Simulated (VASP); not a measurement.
# Al2Zn (P-3m1) in VASP: further runs, part 2 of 2

VASP 6.6.1. The steps go on from the part before.

### 4 Single point, PBEsol (volume 13.928 Å^3 an atom, c/a of the conventional cell 2.9680)

INCAR

```
PREC = Accurate
ENCUT = 520
EDIFF = 1E-7
ISMEAR = 0
SIGMA = 0.15
LREAL = F
LASPH = T
NELM = 100
ALGO = Fast
ISIF = 2
LWAVE = F
LCHARG = T
GGA = PS
LELF = T
LVHAR = T
NBANDS = 16
```

KPOINTS

```
regular mesh
0
Gamma
  18 18 6
```

POSCAR

```
Al2Zn
1.0
    2.5332137005      0.0000000000      0.0000000000
   -1.2666068503      2.1938274178      0.0000000000
    0.0000000000      0.0000000000      7.5185782631
Al Zn
2 1
Direct
    0.3333333333      0.6666666667      0.3290843613
    0.6666666667      0.3333333333      0.6709156387
    0.0000000000      0.0000000000      0.0000000000
```

Command:

```sh
> cat potpaw_PBE.64/Al/POTCAR potpaw_PBE.64/Zn/POTCAR > POTCAR
> mpirun -np 1 vasp_std > vasp.out
```

It took 1.8 min on 1 thread of Intel Xeon 6975P-C, shared host; peak memory 0.26 GiB.

Results (log left out):

| Property | Result |
| --- | --- |
| Free energy | -9.1119 eV |
| Pressure | 18.2 GPa |
| Largest force | 0.090 eV/Å |
| Band gap on the k mesh | zero (band 9 reaches 9.52 eV, above the bottom of band 10 at 6.67 eV) |

Forces in eV/Å, atoms in the order of the input:
```
Al   0.000  0.000  0.090
Al   0.000  0.000 -0.090
Zn   0.000  0.000  0.000
```

Stress tensor (GPa, compression positive):
```
26.48  0.00  0.00
 0.00 26.48  0.00
 0.00  0.00  1.63
```

Levels at points of the mesh, in eV from the Fermi level:
```tsv
k point	band 6	band 7	band 8	band 9	band 10	band 11	band 12	band 13
(0.00, 0.00, 0.00)	-8.04	-7.46	-7.46	-1.67	-1.05	10.53	10.91	14.95
(0.50, 0.00, 0.00)	-4.46	-4.45	-2.71	-1.68	-1.13	-0.15	5.11	5.49
(0.00, 0.00, 0.50)	-7.46	-7.46	-5.81	-5.71	3.82	4.63	15.07	15.07
(0.50, 0.00, 0.50)	-4.56	-3.92	-3.45	-2.60	1.04	1.54	1.94	2.58
```

Caveat: the PAW data sets were made with another functional, which shifts forces and pressure a little.

### 5 Single point, PBEsol (volume 13.928 Å^3 an atom, c/a of the conventional cell 2.6289)

INCAR

```
SYSTEM = Al2Zn
PREC = Accurate
ENCUT = 520
EDIFF = 1E-6
ISMEAR = 0
SIGMA = 0.15
LREAL = .FALSE.
LASPH = .TRUE.
NELM = 60
ALGO = Fast
ISIF = 2
LWAVE = .FALSE.
LCHARG = .FALSE.
GGA = PS
NBANDS = 16
```

KPOINTS

```
Automatic mesh
0
G
  18 18 6
  0 0 0
```

POSCAR

```
Al2Zn
1.0
    2.6377589477      0.0000000000      0.0000000000
   -1.3188794739      2.2843662578      0.0000000000
    0.0000000000      0.0000000000      6.9344044976
Al Zn
2 1
Direct
    0.3333333333      0.6666666667      0.3290843613
    0.6666666667      0.3333333333      0.6709156387
    0.0000000000      0.0000000000      0.0000000000
```

Command:

```sh
> cat potpaw_PBE.64/Al/POTCAR potpaw_PBE.64/Zn/POTCAR > POTCAR
> mpirun -np 1 vasp_std > vasp.out
```

Wall time 1.8 min (1 thread of Intel Xeon 6975P-C, shared host); peak memory 0.25 GiB.

It converged, with:

| Quantity | Value |
| --- | --- |
| Free energy | -9.4815 eV |
| Pressure | 13.5 GPa |
| Largest force | 0.070 eV/Å |
| Band gap on the k mesh | zero (band 9 reaches 10.00 eV, above the bottom of band 10 at 6.69 eV) |

Forces on the atoms (eV/Å):
```
Al   0.000  0.000  0.070
Al   0.000  0.000 -0.070
Zn   0.000  0.000  0.000
```

Stress tensor (GPa, compression positive):
```
16.85  0.00  0.00
 0.00 16.85  0.00
 0.00  0.00  6.79
```

Levels at points of the mesh, in eV from the Fermi level:
| k point | band 5 | band 6 | band 7 | band 8 | band 9 | band 10 | band 11 | band 12 | band 13 | band 14 |
| --- | --- | --- | --- | --- | --- | --- | --- | --- | --- | --- |
| (0.00, 0.00, 0.00) | -7.98 | -7.84 | -7.51 | -7.51 | -0.01 | 0.83 | 13.40 | 13.40 | 13.69 | 14.00 |
| (0.50, 0.00, 0.00) | -7.17 | -4.95 | -4.71 | -2.76 | -1.86 | -1.13 | -0.49 | 6.27 | 6.63 | 7.00 |
| (0.00, 0.00, 0.50) | -7.98 | -7.51 | -7.51 | -5.16 | -4.45 | 6.30 | 7.48 | 13.67 | 13.67 | 13.91 |
| (0.50, 0.00, 0.50) | -7.17 | -4.82 | -4.20 | -3.89 | -3.02 | 1.50 | 1.89 | 2.38 | 2.83 | 8.42 |

Caveat: the PAW data sets were made with another functional, which shifts forces and pressure a little.

### 6 Single point, PBEsol (volume 13.928 Å^3 an atom, c/a of the conventional cell 2.4742)

INCAR, as its differences from that of step 5:

```diff
@@ -3,3 +3,3 @@
 ENCUT = 520
-EDIFF = 1E-6
+EDIFF = 1E-7
 ISMEAR = 0
@@ -8,3 +8,3 @@
 LASPH = .TRUE.
-NELM = 60
+NELM = 80
 ALGO = Fast
```

KPOINTS

```
regular mesh
0
G
  18 18 6
  0 0 0
```

POSCAR

```
Al2Zn
1.0
    2.6916269272      0.0000000000      0.0000000000
   -1.3458134636      2.3310172965      0.0000000000
    0.0000000000      0.0000000000      6.6596231205
Al Zn
2 1
Direct
    0.3333333333      0.6666666667      0.3290843613
    0.6666666667      0.3333333333      0.6709156387
    0.0000000000      0.0000000000      0.0000000000
```

Potentials or basis: VASP PAW PBE potentials, release 64 (Al, Zn).

Command:

```sh
> cat potpaw_PBE.64/Al/POTCAR potpaw_PBE.64/Zn/POTCAR > POTCAR
> mpirun -np 1 vasp_std > vasp.out
```

It took 1.8 min on 1 thread of Intel Xeon 6975P-C, shared host; peak memory 0.25 GiB.

Results (log left out):

| Quantity | Value |
| --- | --- |
| Free energy | -9.5396 eV |
| Pressure | 12.5 GPa |
| Largest force | 0.034 eV/Å |
| Band gap on the k mesh | zero (band 9 reaches 10.44 eV, above the bottom of band 10 at 6.65 eV) |

Forces in eV/Å, atoms in the order of the input:
```
Al   0.000  0.000  0.034
Al   0.000  0.000 -0.034
Zn   0.000  0.000  0.000
```

Stress tensor (GPa, compression positive):
```
12.96  0.00  0.00
 0.00 12.96  0.00
 0.00  0.00 11.70
```

Levels at points of the mesh, in eV from the Fermi level:
| k point | band 6 | band 7 | band 8 | band 9 | band 10 | band 11 | band 12 | band 13 |
| --- | --- | --- | --- | --- | --- | --- | --- | --- |
| (0.00, 0.00, 0.00) | -7.77 | -7.60 | -7.60 | 0.90 | 1.84 | 12.53 | 12.53 | 13.06 |
| (0.50, 0.00, 0.00) | -5.25 | -4.91 | -2.80 | -1.96 | -1.21 | -0.57 | 6.98 | 7.03 |
| (0.00, 0.00, 0.50) | -7.60 | -7.60 | -4.84 | -3.73 | 7.62 | 9.02 | 12.92 | 12.92 |
| (0.50, 0.00, 0.50) | -4.99 | -4.40 | -4.14 | -3.29 | 1.52 | 2.31 | 2.58 | 3.12 |

Caveat: the PAW data sets were made with another functional, which shifts forces and pressure a little.

### 7 Overview

```tsv
cell	further INCAR settings	gap on the mesh (eV)	pressure (GPa)	largest force (eV/Å)
a = 2.860, b = 2.860, c = 5.899 Å, angles 90.0, 90.0, 120.0°, 3 atoms	ALGO = Fast; EDIFF = 1e-07; NBANDS = 16	none	15.0	0.20
a = 2.747, b = 2.747, c = 6.396 Å, angles 90.0, 90.0, 120.0°, 3 atoms	ALGO = Fast; EDIFF = 1e-06; NBANDS = 16	none	12.5	0.02
a = 2.533, b = 2.533, c = 7.519 Å, angles 90.0, 90.0, 120.0°, 3 atoms	ALGO = Fast; EDIFF = 1e-07; NBANDS = 16	none	18.2	0.09
a = 2.638, b = 2.638, c = 6.934 Å, angles 90.0, 90.0, 120.0°, 3 atoms	ALGO = Fast; EDIFF = 1e-06; NBANDS = 16	none	13.5	0.07
a = 2.692, b = 2.692, c = 6.660 Å, angles 90.0, 90.0, 120.0°, 3 atoms	ALGO = Fast; EDIFF = 1e-07; NBANDS = 16	none	12.5	0.03
```

Alike in all rows: task single point; level PBEsol; potentials or basis VASP PAW PBE potentials, release 64 (Al, Zn); no spin polarisation; k mesh 18 × 18 × 6; cutoff (eV) 520; smearing gaussian 0.15 eV.

Caveats: the PAW data sets were made with another functional, which shifts forces and pressure a little.

Total energies depend on the potentials used, so only differences within one code and one set of settings carry meaning.
